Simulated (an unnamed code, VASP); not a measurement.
**C (amorphous carbon) in two plane-wave programs**

Wanted: the spread between two codes on one cell, functional and k mesh. Of the first pair: The structure shown is the start of the unnamed-code relaxation below; VASP solves that cell, so the two are compared at the walk's first step.

Calculated with the unnamed code; plane waves, with VASP 6.6.1 beside it; LDA.

## (1) Starting point

The cell holds 79 atoms: 79 C. Its edges and angles: a = 9.529 Å, b = 9.529 Å, c = 9.529 Å, α = 90.0°, β = 90.0°, γ = 90.0°. As first built, before any earlier steps moved the atoms or strained the cell (in the runner's words): 79 atoms (79 C) placed at random at 1.82 g/cm^3, melted at 6000 K for 10 ps at fixed volume with the LCBOP (Los and Fasolino, Phys. Rev. B 68, 024107 (2003)). Quenched from 6000 K to 500 K at 500 K/ps and fixed volume, held 5 ps.

## (2) the unnamed code: relaxation, LDA

The unnamed code runs on its PAW soft_1 files.

The two programs are compared at the cell with which this relaxation starts, whose forces are those of its first step.

input.yaml

```yaml
crystal:
  lattice:
    - [9.529, 0.0, 0.0]
    - [0.0, 9.529, 0.0]
    - [0.0, 0.0, 9.529]
  atoms:
    - { symbol: C, position: [0.18446, 0.25522, 0.44489000000000006] }
    - { symbol: C, position: [0.87504, 0.9368099999999999, 0.41479] }
    - { symbol: C, position: [0.74714, 0.31119, 0.35953] }
    - { symbol: C, position: [0.54772, 0.34358, 0.61194] }
    - { symbol: C, position: [0.67892, 0.19374, 0.27503] }
    - { symbol: C, position: [0.17318, 0.21014000000000002, 0.58875] }
    - { symbol: C, position: [0.9774300000000001, 0.49345, 0.9678700000000001] }
    - { symbol: C, position: [0.55613, 0.48689, 0.9706800000000001] }
    - { symbol: C, position: [0.40698, 0.1041, 0.63856] }
    - { symbol: C, position: [0.62645, 0.37637, 0.05291] }
    - { symbol: C, position: [0.67976, 0.98166, 0.79694] }
    - { symbol: C, position: [0.4608400000000001, 0.65642, 0.50883] }
    - { symbol: C, position: [0.5611, 0.88586, 0.80117] }
    - { symbol: C, position: [0.54064, 0.50791, 0.81563] }
    - { symbol: C, position: [0.03224, 0.2145, 0.63582] }
    - { symbol: C, position: [0.10671, 0.9238899999999999, 0.08546] }
    - { symbol: C, position: [0.07103, 0.9100399999999998, 0.92619] }
    - { symbol: C, position: [0.9538600000000002, 0.75346, 0.24498] }
    - { symbol: C, position: [0.15839, 0.96078, 0.8257] }
    - { symbol: C, position: [0.9068599999999999, 0.68505, 0.49318] }
    - { symbol: C, position: [0.50272, 0.65357, 0.78249] }
    - { symbol: C, position: [0.19842, 0.10823000000000002, 0.83827] }
    - { symbol: C, position: [0.26649, 0.4943, 0.37454] }
    - { symbol: C, position: [0.66789, 0.10853999999999998, 0.70048] }
    - { symbol: C, position: [0.8542000000000001, 0.8640099999999998, 0.67166] }
    - { symbol: C, position: [0.91093, 0.36009, 0.01445] }
    - { symbol: C, position: [0.61475, 0.4309299999999999, 0.71618] }
    - { symbol: C, position: [0.13884, 0.15859, 0.33237] }
    - { symbol: C, position: [0.62676, 0.9494, 0.21784999999999996] }
    - { symbol: C, position: [0.13431, 0.15811, 0.97854] }
    - { symbol: C, position: [0.24977, 0.11433999999999998, 0.23007] }
    - { symbol: C, position: [0.89383, 0.2071, 0.62894] }
    - { symbol: C, position: [0.61033, 0.8048, 0.16579] }
    - { symbol: C, position: [0.38259, 0.38345, 0.12536] }
    - { symbol: C, position: [0.41284, 0.50739, 0.44706] }
    - { symbol: C, position: [0.956, 0.54338, 0.83426] }
    - { symbol: C, position: [0.37824, 0.53143, 0.13694] }
    - { symbol: C, position: [0.1829, 0.06183, 0.1015] }
    - { symbol: C, position: [0.97794, 0.15737, 0.32014] }
    - { symbol: C, position: [0.8195, 0.9098700000000001, 0.8054] }
    - { symbol: C, position: [0.95745, 0.54942, 0.46295] }
    - { symbol: C, position: [0.54957, 0.76118, 0.8915400000000001] }
    - { symbol: C, position: [0.54646, 0.73929, 0.04498] }
    - { symbol: C, position: [0.474, 0.9091199999999999, 0.42788999999999994] }
    - { symbol: C, position: [0.87694, 0.0456, 0.31623] }
    - { symbol: C, position: [0.48895, 0.59454, 0.05535] }
    - { symbol: C, position: [0.14869, 0.6464, 0.14837] }
    - { symbol: C, position: [0.16064, 0.39534, 0.41386] }
    - { symbol: C, position: [0.64644, 0.42958, 0.37163] }
    - { symbol: C, position: [0.01634, 0.24721000000000004, 0.01092] }
    - { symbol: C, position: [0.78799, 0.10356, 0.60883] }
    - { symbol: C, position: [0.59681, 0.69481, 0.29558] }
    - { symbol: C, position: [0.52886, 0.40428, 0.47313000000000005] }
    - { symbol: C, position: [0.91026, 0.29932, 0.35906] }
    - { symbol: C, position: [0.83506, 0.96653, 0.56321] }
    - { symbol: C, position: [0.50457, 0.7487, 0.4039] }
    - { symbol: C, position: [0.02585, 0.56639, 0.08961] }
    - { symbol: C, position: [0.46791, 0.70883, 0.65014] }
    - { symbol: C, position: [0.26916, 0.16151, 0.69802] }
    - { symbol: C, position: [0.8526, 0.5913, 0.73094] }
    - { symbol: C, position: [0.52721, 0.20024, 0.22258000000000003] }
    - { symbol: C, position: [0.8747799999999999, 0.71112, 0.64038] }
    - { symbol: C, position: [0.67233, 0.55342, 0.29054] }
    - { symbol: C, position: [0.76564, 0.40975, 0.08067] }
    - { symbol: C, position: [0.43749000000000005, 0.96755, 0.56825] }
    - { symbol: C, position: [0.25926, 0.57298, 0.22951] }
    - { symbol: C, position: [0.47129, 0.8668, 0.67657] }
    - { symbol: C, position: [0.73458, 0.05176, 0.24736] }
    - { symbol: C, position: [0.5352, 0.19249, 0.64798] }
    - { symbol: C, position: [0.00422, 0.41493, 0.41203] }
    - { symbol: C, position: [0.9158, 0.79317, 0.38769] }
    - { symbol: C, position: [0.78506, 0.52674, 0.18454] }
    - { symbol: C, position: [0.92382, 0.89205, 0.90422] }
    - { symbol: C, position: [0.08283, 0.79358, 0.16802] }
    - { symbol: C, position: [0.90599, 0.62344, 0.16894] }
    - { symbol: C, position: [0.7552, 0.48244, 0.69954] }
    - { symbol: C, position: [0.50768, 0.31205, 0.1256] }
    - { symbol: C, position: [0.40944, 0.10044, 0.25683] }
    - { symbol: C, position: [0.49366000000000004, 0.9829199999999999, 0.30143] }
kpoints:
  mp_grid:
    grid: [2, 2, 2]
hamiltonian:
  xc: lda
  pseudopotentials:
    kind: paw
    xc_functional: pbe
    paw:
      folder: "./paw"
scf:
  occupations:
    method: gaussian
    width: 0.05
relax:
  f_tol: 0.05
  max_steps: 98
  cell: {}
output:
  forces: true
```

Run with:

```console
$ python study.py
```

This run, without the script's others, took 11 min on 4 threads of AMD EPYC 7B13 (Zen 3), shared host.

## (3) VASP: single point, LDA, start cell, pair 1

The same cell, functional (in two slightly different forms), mesh and smearing now go to VASP, with its own data sets.

Lines of VASP's logs that name or quote its potential files are left out.

INCAR

```
SYSTEM = C
PREC = Accurate
ENCUT = 520
EDIFF = 1E-06
NELM = 120
ISMEAR = 0
SIGMA = 0.05
LREAL = Auto
ALGO = Normal
GGA = CA
NBANDS = 216
LORBIT = 11
LWAVE = .FALSE.
LCHARG = .FALSE.
ISIF = 2
LASPH = .TRUE.
GGA_COMPAT = .FALSE.
KPAR = 8
```

POSCAR

```
C
1.0
    9.5290000000      0.0000000000      0.0000000000
    0.0000000000      9.5290000000      0.0000000000
    0.0000000000      0.0000000000      9.5290000000
C
79
Direct
    0.1844579704      0.2552209046      0.4448945325
    0.8750446007      0.9368139364      0.4147864414
    0.7471403085      0.3111869031      0.3595340539
    0.5477174940      0.3435827474      0.6119424913
    0.6789169902      0.1937349145      0.2750341064
    0.1731766187      0.2101374751      0.5887501312
    0.9774268024      0.4934515689      0.9678665128
    0.5561339070      0.4868926435      0.9706789800
    0.4069786966      0.1041032637      0.6385559870
    0.6264455872      0.3763668801      0.0529121629
    0.6797565327      0.9816559975      0.7969356701
    0.4608353447      0.6564172526      0.5088256900
    0.5610977018      0.8858642040      0.8011648651
    0.5406443488      0.5079126876      0.8156259838
    0.0322384301      0.2145030958      0.6358169797
    0.1067058453      0.9238849827      0.0854549271
    0.0710252912      0.9100430266      0.9261937244
    0.9538566481      0.7534578655      0.2449784867
    0.1583901774      0.9607828733      0.8257004932
    0.9068632595      0.6850456501      0.4931787176
    0.5027180187      0.6535733026      0.7824850457
    0.1984153636      0.1082275160      0.8382726414
    0.2664917620      0.4943016056      0.3745408752
    0.6678875013      0.1085423444      0.7004827369
    0.8542029594      0.8640151118      0.6716549481
    0.9109350404      0.3600902508      0.0144506244
    0.6147549585      0.4309266450      0.7161821807
    0.1388393326      0.1585895687      0.3323748557
    0.6267604156      0.9493965789      0.2178507713
    0.1343058033      0.1581068318      0.9785391961
    0.2497743730      0.1143351873      0.2300661140
    0.8938293630      0.2071046280      0.6289432259
    0.6103263721      0.8047958862      0.1657886452
    0.3825899885      0.3834505195      0.1253646763
    0.4128449995      0.5073879736      0.4470563543
    0.9559974814      0.5433833561      0.8342638262
    0.3782348620      0.5314303704      0.1369398678
    0.1829048169      0.0618323014      0.1015006821
    0.9779410221      0.1573722321      0.3201385245
    0.8194983734      0.9098751181      0.8054045545
    0.9574456921      0.5494175674      0.4629551894
    0.5495749816      0.7611816560      0.8915416098
    0.5464581803      0.7392905866      0.0449784867
    0.4739951726      0.9091195299      0.4278937979
    0.8769440655      0.0455976493      0.3162346521
    0.4889495225      0.5945429741      0.0553468360
    0.1486934621      0.6463952146      0.1483681394
    0.1606359534      0.3953405394      0.4138629447
    0.6464371917      0.4295833771      0.3716339595
    0.0163395949      0.2472137685      0.0109245461
    0.7879945430      0.1035575611      0.6088256900
    0.5968097387      0.6948053311      0.2955819079
    0.5288592717      0.4042816665      0.4731346416
    0.9102634064      0.2993178718      0.3590618113
    0.8350613915      0.9665337391      0.5632070522
    0.5045650121      0.7487039563      0.4039038724
    0.0258474132      0.5663868192      0.0896106622
    0.4679084899      0.7088256900      0.6501416728
    0.2691573093      0.1615069787      0.6980165810
    0.8525973345      0.5913002414      0.7309371393
    0.5272116696      0.2002413685      0.2225836919
    0.8747822437      0.7111239375      0.6403819918
    0.6723265820      0.5534158883      0.2905446532
    0.7656417253      0.4097491867      0.0806695351
    0.4374855704      0.9675516843      0.5682548011
    0.2592612026      0.5729772274      0.2295099171
    0.4712876482      0.8667960961      0.6765662714
    0.7345786546      0.0517577920      0.2473606884
    0.5351978172      0.1924860951      0.6479798510
    0.0042187008      0.4149333613      0.4120264456
    0.9158043866      0.7931682233      0.3876902088
    0.7850561444      0.5267394270      0.1845419247
    0.9238220170      0.8920453353      0.9042187008
    0.0828313569      0.7935775003      0.1680239270
    0.9059922342      0.6234442229      0.1689369294
    0.7551999160      0.4824430685      0.6995382517
    0.5076818134      0.3120474341      0.1255955504
    0.4094448526      0.1004407598      0.2568265295
    0.4936614545      0.9829153112      0.3014272222
```

KPOINTS

```
Automatic mesh
0
Gamma
2 2 2
0 0 0
```

Potentials, in the order of the species: C (LDA family, release 64).

Run with:

```console
$ mpirun -np 8 vasp_std
```

Log:

```text
[banner, memory and clock lines left out]
running    8 mpi-ranks, on    1 nodes
[...]
|                                                                             |
|           W    W    AA    RRRRR   N    N  II  N    N   GGGG   !!!           |
|           W    W   A  A   R    R  NN   N  II  NN   N  G    G  !!!           |
|           W    W  A    A  R    R  N N  N  II  N N  N  G       !!!           |
|           W WW W  AAAAAA  RRRRR   N  N N  II  N  N N  G  GGG   !            |
|           WW  WW  A    A  R   R   N   NN  II  N   NN  G    G                |
|           W    W  A    A  R    R  N    N  II  N    N   GGGG   !!!           |
|                                                                             |
|     For optimal performance we recommend to set                             |
|       NCORE = 2 up to number-of-cores-per-socket                            |
|     NCORE specifies how many cores store one orbital (NPAR=cpu/NCORE).      |
|     This setting can greatly improve the performance of VASP for DFT.       |
[...]
|     multi-core architectures or massively parallel machines. Do your        |
|     Unfortunately you need to use the default for GW and RPA                |
|     calculations (for HF NCORE is supported but not extensively tested      |
|     yet).                                                                   |
|                                                                             |

 LDA part: xc-table for (Slater(with rela. corr.)+CA(PZ))
 , standard interpolation
 POSCAR, INCAR and KPOINTS ok, starting setup
[...]
entering main loop
       N       E                     dE             d eps       ncg     rms          rms(c)
DAV:   1     0.133989268870E+04    0.13399E+04   -0.15405E+05  3456   0.133E+03
DAV:   2    -0.591733188792E+03   -0.19316E+04   -0.18365E+04  4456   0.287E+02
DAV:   3    -0.745008362002E+03   -0.15328E+03   -0.14928E+03  3968   0.786E+01
DAV:   4    -0.749663906850E+03   -0.46555E+01   -0.46282E+01  4464   0.145E+01
[...]
DAV:  22    -0.710888398322E+03   -0.55495E-05   -0.73919E-06  3352   0.498E-03    0.387E-03
DAV:  23    -0.710888399349E+03   -0.10264E-05   -0.12906E-06  2472   0.250E-03    0.249E-03
DAV:  24    -0.710888399679E+03   -0.33015E-06   -0.55467E-07  2208   0.152E-03
   1 F= -.71088840E+03 E0= -.71086790E+03  d E =-.410081E-01
```

OUTCAR, selected parts (step 3):

```text
  FREE ENERGIE OF THE ION-ELECTRON SYSTEM (eV)
  ---------------------------------------------------
  free  energy   TOTEN  =      -710.8883996789 eV

  energy  without entropy=     -710.8473916183  energy(sigma->0) =     -710.86789565

[... 1 further part left out ...]
```

The run ends at a pressure of -18.50 GPa, with forces up to 6.0 eV/Å.

## (4) Side by side

Known differences besides the potentials themselves: the two LDA forms differ slightly; VASP's log shows a relativistic correction to its local exchange, the unnamed code's none; the unnamed code takes its cutoff from its data sets, VASP runs at 520 eV. Total energies have different zeros and are not compared.

Forces on 9 of the 79 atoms, those with the largest forces and the largest differences (eV/Å; atoms numbered as in POSCAR):

```csv
atom,"unnamed code x, y, z","VASP x, y, z"
C2,"1.469, -3.340, 4.218","1.465, -3.339, 4.216"
C3,"1.552, -2.895, -3.481","1.565, -2.896, -3.456"
C6,"0.439, -0.525, 4.863","0.453, -0.522, 4.861"
C14,"0.216, 2.215, 5.327","0.190, 2.191, 5.326"
C19,"1.440, 4.500, 0.254","1.464, 4.471, 0.203"
C25,"-0.334, -4.369, -2.998","-0.313, -4.378, -3.001"
C27,"5.376, 0.711, -2.648","5.379, 0.686, -2.651"
C34,"-0.531, 0.960, 0.324","-0.591, 0.929, 0.323"
C78,"2.915, 2.062, -0.325","2.867, 2.080, -0.327"
```

The forces differ by 18 meV/Å r.m.s., which is 1.0 % of the r.m.s. force of 1.747 eV/Å (both taken over all components).

## (5) the unnamed code: relaxation, LDA

This run makes the geometry at which the two programs are then compared. The cell compared in this pair holds 719.90 Å³, against 865.25 Å³ for the pair before.

The structure compared here is the end of the unnamed-code relaxation.

This is the run of step 2 again, met here at its other cell.

(Continued in part 2 of 2.)

[Lines on the potential files, build, host, timing and source positions are cut from VASP's logs without a mark.]

[Logs are printed without paths, hosts, clocks, repeated set-up lines and the standing remarks that a program may print on its own settings, such as how far it seeks lower states.]

[Hosts, paths, dates, database ids (printed as entryN), source tags and the programs' standing remarks are cut or masked in the printed files.]

[VASP runs that did not converge can be left out without a line of their own.]
